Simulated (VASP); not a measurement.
# NbZn3 (Pm-3m) in VASP: notebook

NbZn3 is run at these levels: r2SCAN; tasks: single point.

Everything below comes from runs of VASP 6.6.1. Logs are shortened: lines on timing, memory, paths and dates and some standing lists are left out, and cuts for length are marked.

**1. The cell of the first run**

Symmetry: Pm-3m, No. 221, cubic system. The conventional cell has a = 3.903 Å, b = 3.903 Å, c = 3.903 Å, α = 90.00°, β = 90.00°, γ = 90.00°. Nb (site symmetry m-3m) has 12 Zn at 2.76 Å within 3.6 Å. Zn (site symmetry 4/mmm) has 4 Nb at 2.76 Å and 8 Zn at 2.76 Å within 3.6 Å.

**2. Single point, r2SCAN**

The input, POSCAR:

```
NbZn3
1.0
    3.9026094604      0.0000000000      0.0000000000
    0.0000000000      3.9026094604      0.0000000000
    0.0000000000      0.0000000000      3.9026094604
Nb Zn
1 3
Direct
    0.0000000000      0.0000000000      0.0000000000
    0.0000000000      0.5000000000      0.5000000000
    0.5000000000      0.0000000000      0.5000000000
    0.5000000000      0.5000000000      0.0000000000
```

The input, INCAR.step1:

```
PREC = Accurate ; ENCUT = 520
ISMEAR = -1 ; SIGMA = 0.1
LREAL = F ; LASPH = T
NELM = 60 ; NBANDS = 32
GGA = PE ; ALGO = Normal
EDIFF = 1E-4 ; LWAVE = T
LCHARG = F
```

The input, INCAR.step2:

```
PREC = Accurate ; ENCUT = 520
EDIFF = 1E-7 ; ISMEAR = -1
SIGMA = 0.1 ; LREAL = F
LASPH = T ; NELM = 60
ALGO = Normal ; ISIF = 2
LWAVE = F ; LCHARG = T
METAGGA = R2SCAN ; LMIXTAU = T
LELF = T ; LVHAR = T
NBANDS = 32 ; ISTART = 1
```

The input, KPOINTS:

```
Automatic mesh
0
Gamma
  8 8 8
```

Potentials or basis: VASP PAW PBE potentials, release 64 (Nb_sv, Zn).

On the command line:

```console
> cat potpaw_PBE.64/Nb_sv/POTCAR potpaw_PBE.64/Zn/POTCAR > POTCAR
> cp INCAR.step1 INCAR
> mpirun -np 1 vasp_std > vasp.out
> cp INCAR.step2 INCAR
> mpirun -np 1 vasp_std > vasp.out
```

OUTCAR:

```text
PREC = Accurate
   ENCUT = 520
   EDIFF = 1E-7
   ISMEAR = -1
   LREAL = F
   LASPH = T
   NELM = 60
   ISIF = 2
   METAGGA = R2SCAN
   ISTART = 1

 ion  position               nearest neighbor table
   1  0.000  0.000  0.000-   2 2.76   3 2.76   4 2.76   2 2.76   3 2.76   2 2.76   4 2.76   2 2.76
                             3 2.76   4 2.76   3 2.76   4 2.76
   2  0.000  0.500  0.500-   1 2.76   3 2.76   4 2.76   1 2.76   4 2.76   1 2.76   3 2.76   1 2.76
                             3 2.76   4 2.76   4 2.76   3 2.76
   3  0.500  0.000  0.500-   1 2.76   2 2.76   4 2.76   1 2.76   4 2.76   2 2.76   4 2.76   4 2.76
                             1 2.76   2 2.76   1 2.76   2 2.76
   4  0.500  0.500  0.000-   1 2.76   2 2.76   3 2.76   2 2.76   3 2.76   1 2.76   3 2.76   3 2.76
                             1 2.76   2 2.76   2 2.76   1 2.76

  LATTYP: Found a simple cubic cell.
 ALAT       =     3.9026094604

  Lattice vectors:

 A1 = (   3.9026094604,   0.0000000000,   0.0000000000)
 A2 = (   0.0000000000,   3.9026094604,   0.0000000000)
 A3 = (   0.0000000000,   0.0000000000,   3.9026094604)

Analysis of symmetry for initial positions (statically):
=====================================================================
 Subroutine PRICEL returns:
 Original cell was already a primitive cell.

 Routine SETGRP: Setting up the symmetry group for a
 simple cubic supercell.

 Subroutine GETGRP returns: Found 48 space group operations
 (whereof 48 operations were pure point group operations)
 out of a pool of 48 trial point group operations.

The static configuration has the point symmetry O_h .

Analysis of symmetry for dynamics (positions and initial velocities):
=====================================================================
 Subroutine PRICEL returns:
 Original cell was already a primitive cell.

 Routine SETGRP: Setting up the symmetry group for a
 simple cubic supercell.

 Subroutine GETGRP returns: Found 48 space group operations
 (whereof 48 operations were pure point group operations)
 out of a pool of 48 trial point group operations.

The dynamic configuration has the point symmetry O_h .

 Subroutine INISYM returns: Found 48 space group operations
 (whereof 48 operations are pure point group operations),
 and found     1 'primitive' translations

----------------------------------------------------------------------------------------

                                     Primitive cell

  volume of cell :      59.4381

  direct lattice vectors                    reciprocal lattice vectors
     3.902609460  0.000000000  0.000000000     0.256238809  0.000000000  0.000000000
     0.000000000  3.902609460  0.000000000     0.000000000  0.256238809  0.000000000
     0.000000000  0.000000000  3.902609460     0.000000000  0.000000000  0.256238809

  length of vectors
     3.902609460  3.902609460  3.902609460     0.256238809  0.256238809  0.256238809

  position of ions in fractional coordinates (direct lattice)
     0.000000000  0.000000000  0.000000000
     0.000000000  0.500000000  0.500000000
     0.500000000  0.000000000  0.500000000
     0.500000000  0.500000000  0.000000000

  ion indices of the primitive-cell ions
   primitive index   ion index
                 1           1
                 2           2
                 3           3
                 4           4

----------------------------------------------------------------------------------------

 KPOINTS: Automatic mesh

Automatic generation of k-mesh.
 Grid dimensions read from file:
 generate k-points for:    8    8    8

 Generating k-lattice:

  Cartesian coordinates                     Fractional coordinates (reciprocal lattice)
     0.032029851  0.000000000  0.000000000     0.125000000  0.000000000  0.000000000
     0.000000000  0.032029851  0.000000000     0.000000000  0.125000000  0.000000000
     0.000000000  0.000000000  0.032029851     0.000000000  0.000000000  0.125000000

  Length of vectors
     0.032029851  0.032029851  0.032029851

  Shift w.r.t. Gamma in fractional coordinates (k-lattice)
     0.000000000  0.000000000  0.000000000

 Subroutine IBZKPT returns following result:
 ===========================================

 Found     35 irreducible k-points:

 Following reciprocal coordinates:
            Coordinates               Weight
  0.000000  0.000000  0.000000      1.000000
  0.125000  0.000000  0.000000      6.000000
  0.250000  0.000000  0.000000      6.000000
  0.375000  0.000000  0.000000      6.000000
  0.500000  0.000000  0.000000      3.000000
  0.125000  0.125000  0.000000     12.000000
[... 16 lines left out ...]
  0.375000  0.375000  0.125000     24.000000
  0.500000  0.375000  0.125000     24.000000
 [... further k-points ...]
   k-points           NKPTS =     35   k-points in BZ     NKDIM =     35   number of bands    NBANDS=     32
   number of dos      NEDOS =    301   number of ions     NIONS =      4
   total plane-waves  NPLWV =  27000
   dimension x,y,z NGX =    30 NGY =   30 NGZ =   30
   dimension x,y,z NGXF=    60 NGYF=   60 NGZF=   60
   ions per type =               1   3
   NGX,Y,Z   is equivalent  to a cutoff of  12.78, 12.78, 12.78 a.u.
   NGXF,Y,Z  is equivalent  to a cutoff of  25.56, 25.56, 25.56 a.u.
 SYSTEM =  unknown system
   PREC   = accura    normal or accurate (medium, high low for compatibility)
   ISTART =      1    job   : 0-new  1-cont  2-samecut
   ICHARG =      0    charge: 1-file 2-atom 10-const
   ISPIN  =      1    spin polarized calculation?
   LNONCOLLINEAR =      F non collinear calculations
   LSORBIT =      F    spin-orbit coupling
   LASPH  =      T    aspherical Exc in radial PAW
   ENCUT  =  520.0 eV  38.22 Ry    6.18 a.u.   7.26  7.26  7.26*2*pi/ulx,y,z
   NELM   =     60;   NELMIN=  2; NELMDL=  0     # of ELM steps
   EDIFF  = 0.1E-06   stopping-criterion for ELM
   LREAL  =      F    real-space projection
   EDIFFG = 0.1E-05   stopping-criterion for IOM
   NSW    =      0    number of steps for IOM
   IBRION =     -1    ionic relax: 0-MD 1-quasi-New 2-CG
   NFREE  =      0    steps in history (QN), initial steepest desc. (CG)
   ISIF   =      2    stress and relaxation
   ISYM   =      2    0-nonsym 1-usesym 2-fastsym
   POTIM  = 0.5000    time-step for ionic-motion
   TEBEG  =    0.0;   TEEND  =   0.0 temperature during run
   PSTRESS=    0.0 pullay stress
   NELECT =      49.0000    total number of electrons
   NUPDOWN=      -1.0000    fix difference up-down
   EMIN   =  10.00;   EMAX   =-10.00  energy-range for DOS
   EFERMI =   0.00;   METHOD = LEGACY
   ISMEAR =    -1;   SIGMA  =   0.10  broadening in eV -4-tet -1-fermi 0-gaus
   EFERMI_NEDOS =   21; number of points for ismear=-14 and -15
   IALGO  =     38    algorithm
   IMIX   =      4    mixing-type and parameters
     AMIX     =   0.40;   BMIX     =  1.00
     AMIX_MAG =   1.60;   BMIX_MAG =  1.00
  volume/ion in A,a.u.               =      14.86       100.28
  Fermi-wavevector in a.u.,A,eV,Ry     =   1.535036  2.900797 32.059871  2.356334
  Thomas-Fermi vector in A             =   2.641880
   LORBIT       =      0    0 simple, 1 ext, 2 COOP (PROOUT), +10 PAW based schemes
   METAGGA = R2SCAN    functional components
   LHFCALC =     F    Hartree Fock is set to
   AEXX    =    0.0000 exact exchange contribution
   IVDW    =     0    specifies the selected vdW correction
   LEPSILON=     F    determine dielectric tensor
   LRPA    =     F    only Hartree local field effects (RPA)
 non-spin polarized calculation
  energy-cutoff  :      520.00
  volume of cell :       59.44
 maximum number of plane-waves:      1628
 NGX is ok and might be reduce to    30
   NGX = 15   NGY = 15   NGZ = 15

 number of electron      48.9999908 magnetization

 Free energy of the ion-electron system (eV)
  ---------------------------------------------------
  ext. energy  EPLUGINS =         0.00000000
  ---------------------------------------------------
  free energy    TOTEN  =       -52.36197577 eV

  energy without entropy =      -52.31579981  energy(sigma->0) =      -52.33888779

 E-fermi :   5.3862     XC(G=0): -13.3399

 val. band max:        5.3427677226   @ k =   0.3750   0.2500   0.1250
 cond. band min:       5.3996151629   @ k =   0.1250   0.0000   0.0000
 fundamental gap:      0.0568474403
 Fermi energy:         5.3861983853

 k-point     1 :       0.0000    0.0000    0.0000
  band No.  band energies     occupation
      1     -51.0360      2.00000
      2     -26.4002      2.00000
      3     -26.4002      2.00000
      4     -26.4002      2.00000
      5      -4.3764      2.00000
      6      -2.5227      2.00000
[... 24 lines left out ...]
     31      12.7752      0.00000
     32      13.9981      0.00000

 k-point     2 :       0.1250    0.0000    0.0000
  band No.  band energies     occupation
      1     -51.0356      2.00000
      2     -26.4092      2.00000
      3     -26.3999      2.00000
      4     -26.3999      2.00000
      5      -4.1943      2.00000
      6      -2.4847      2.00000
[... 24 lines left out ...]
     31      13.3668      0.00000
     32      14.1520      0.00000

 k-point     3 :       0.2500    0.0000    0.0000
  band No.  band energies     occupation
      1     -51.0347      2.00000
      2     -26.4308      2.00000
      3     -26.3991      2.00000
      4     -26.3991      2.00000
      5      -3.6699      2.00000
      6      -2.3823      2.00000
[... 24 lines left out ...]
     31      13.9232      0.00000
     32      13.9232      0.00000

 k-point     4 :       0.3750    0.0000    0.0000
  band No.  band energies     occupation
      1     -51.0338      2.00000
      2     -26.4524      2.00000
      3     -26.3983      2.00000
      4     -26.3983      2.00000
      5      -2.9204      2.00000
      6      -2.2729      2.00000
[... 24 lines left out ...]
     31      12.8122      0.00000
     32      12.8122      0.00000

 k-point     5 :       0.5000    0.0000    0.0000
  band No.  band energies     occupation
      1     -51.0334      2.00000
      2     -26.4613      2.00000
      3     -26.3980      2.00000
      4     -26.3980      2.00000
      5      -2.5128      2.00000
      6      -2.2322      2.00000
[... 584 lines left out ...]
     31      13.2325      0.00000
     32      13.9620      0.00000

 k-point    22 :       0.5000    0.2500    0.1250
  band No.  band energies     occupation
      1     -51.0319      2.00000
      2     -26.4555      2.00000
      3     -26.4245      2.00000
      4     -26.4043      2.00000
      5      -2.3474      2.00000
      6      -2.1211      2.00000
[... 24 lines left out ...]
     31      12.8631      0.00000
     32      14.6443      0.00000

 k-point    23 :       0.3750    0.3750    0.1250
  band No.  band energies     occupation
      1     -51.0315      2.00000
      2     -26.4453      2.00000
      3     -26.4436      2.00000
      4     -26.4036      2.00000
      5      -2.3589      2.00000
      6      -2.1519      2.00000
[... 24 lines left out ...]
     31      12.5002      0.00000
     32      13.5961      0.00000

 k-point    24 :       0.5000    0.3750    0.1250
  band No.  band energies     occupation
      1     -51.0311      2.00000
      2     -26.4524      2.00000
      3     -26.4433      2.00000
      4     -26.4031      2.00000
      5      -2.2754      2.00000
      6      -2.1884      2.00000
[... 24 lines left out ...]
     31      12.4218      0.00000
     32      14.7158      0.00000

 [... further k-points ...]

------------------------ aborting loop because EDIFF is reached ----------------------------------------

  FORCE on cell =-STRESS in cart. coord.  units (eV):
  Direction    XX          YY          ZZ          XY          YZ          ZX
  --------------------------------------------------------------------------------------
  -------------------------------------------------------------------------------------
  Total        0.0854000      0.0854000      0.0854000     -0.0000000     -0.0000000      0.0000000
  in kB        2.3019891      2.3019891      2.3019891     -0.0000000     -0.0000000      0.0000000
  external PRESSURE =       2.3019891 kB  Pullay stress =       0.0000000 kB

 VOLUME and BASIS-vectors are now :
 -----------------------------------------------------------------------------
  energy-cutoff  :      520.00
  volume of cell :       59.44
      direct lattice vectors                 reciprocal lattice vectors
     3.902609460  0.000000000  0.000000000     0.256238809  0.000000000  0.000000000
     0.000000000  3.902609460  0.000000000     0.000000000  0.256238809  0.000000000
     0.000000000  0.000000000  3.902609460     0.000000000  0.000000000  0.256238809

 POSITION                                       TOTAL-FORCE (eV/Angst)
 -----------------------------------------------------------------------------------
      0.00000      0.00000      0.00000         0.000000      0.000000      0.000000
      0.00000      1.95130      1.95130         0.000000      0.000000      0.000000
      1.95130      0.00000      1.95130         0.000000      0.000000      0.000000
      1.95130      1.95130      0.00000         0.000000      0.000000      0.000000
 -----------------------------------------------------------------------------------
    total drift:                                0.000000      0.000000     -0.000000

  FREE ENERGIE OF THE ION-ELECTRON SYSTEM (eV)
  ---------------------------------------------------
  free  energy   TOTEN  =       -52.3619757698 eV

  energy  without entropy=      -52.3157998076  energy(sigma->0) =      -52.33888779
```

Wall time 1.8 min (1 thread of Intel Xeon 6975P-C (Granite Rapids), shared host); peak memory 0.21 GiB.

What came out:

```yaml
Free_energy: -52.3620 eV
Pressure: 0.2 GPa
Band_gap_on_the_k_mesh: zero (an odd number of electrons rules out a gap without spin polarisation)
```

Levels at points of the mesh, in eV from the Fermi level:
```
           k point  band 22  band 23  band 24  band 25  band 26  band 27  band 28  band 29
(0.00, 0.00, 0.00)    -1.37     0.40     0.40     0.40     1.59     1.59     1.59     6.38
(0.50, 0.00, 0.00)    -1.14    -1.14    -1.12     1.58     1.95     3.73     4.69     4.69
(0.50, 0.50, 0.00)    -3.52    -3.52    -0.38    -0.38     2.02     2.80     2.94     5.65
(0.50, 0.50, 0.50)    -3.00    -2.53    -1.19    -1.19    -1.19     2.39     2.39     5.01
```

Caveat: the PAW data sets were made with another functional, which shifts forces and pressure a little.

**3. Single point, r2SCAN**

The input, POSCAR:

```
NbZn3
1.0
    3.9026094600      0.0000000000      0.0000000000
    0.0000000000      3.9026094600      0.0000000000
    0.0000000000      0.0000000000      3.9026094600
Nb Zn
1 3
Direct
    0.0000000000      0.0000000000      0.0000000000
    0.0000000000      0.5000000000      0.5000000000
    0.5000000000      0.0000000000      0.5000000000
    0.5000000000      0.5000000000      0.0000000000
```

The input, INCAR.step1:

```
SYSTEM = NbZn3
PREC = Accurate ; ENCUT = 520
ISMEAR = -1 ; SIGMA = 0.1
LREAL = .False. ; LASPH = .True.
NELM = 100 ; NBANDS = 32
GGA = PE ; ALGO = Normal
EDIFF = 1E-4 ; LWAVE = .True.
LCHARG = .False.
```

The input, INCAR.step2:

```
SYSTEM = NbZn3
PREC = Accurate ; ENCUT = 520
EDIFF = 1E-6 ; ISMEAR = -1
SIGMA = 0.1 ; LREAL = .False.
LASPH = .True. ; NELM = 100
ALGO = Normal ; ISIF = 2
LWAVE = .False. ; LCHARG = .True.
METAGGA = R2SCAN ; LMIXTAU = .True.
LELF = .True. ; LVHAR = .True.
NBANDS = 32 ; ISTART = 1
```

The input, KPOINTS:

```
regular mesh
0
Gamma
  9 9 9
  0 0 0
```

Potentials or basis: VASP PAW PBE potentials, release 64 (Nb_sv, Zn).

On the command line:

```console
> cat potpaw_PBE.64/Nb_sv/POTCAR potpaw_PBE.64/Zn/POTCAR > POTCAR
> cp INCAR.step1 INCAR
> mpirun -np 1 vasp_std > vasp.out
> cp INCAR.step2 INCAR
> mpirun -np 1 vasp_std > vasp.out
```

Wall time 1.7 min (1 thread of Intel Xeon 6975P-C (Granite Rapids), shared host); peak memory 0.2 GiB.

Results (log left out):

```yaml
Free_energy: -52.3645 eV
Pressure: 0.2 GPa
Band_gap_on_the_k_mesh: zero (an odd number of electrons rules out a gap without spin polarisation)
```

Levels at points of the mesh, in eV from the Fermi level:
```tsv
k point	band 21	band 22	band 23	band 24	band 25	band 26	band 27	band 28
(0.00, 0.00, 0.00)	-1.38	-1.38	0.39	0.39	0.39	1.58	1.58	1.58
```

Caveat: the PAW data sets were made with another functional, which shifts forces and pressure a little.
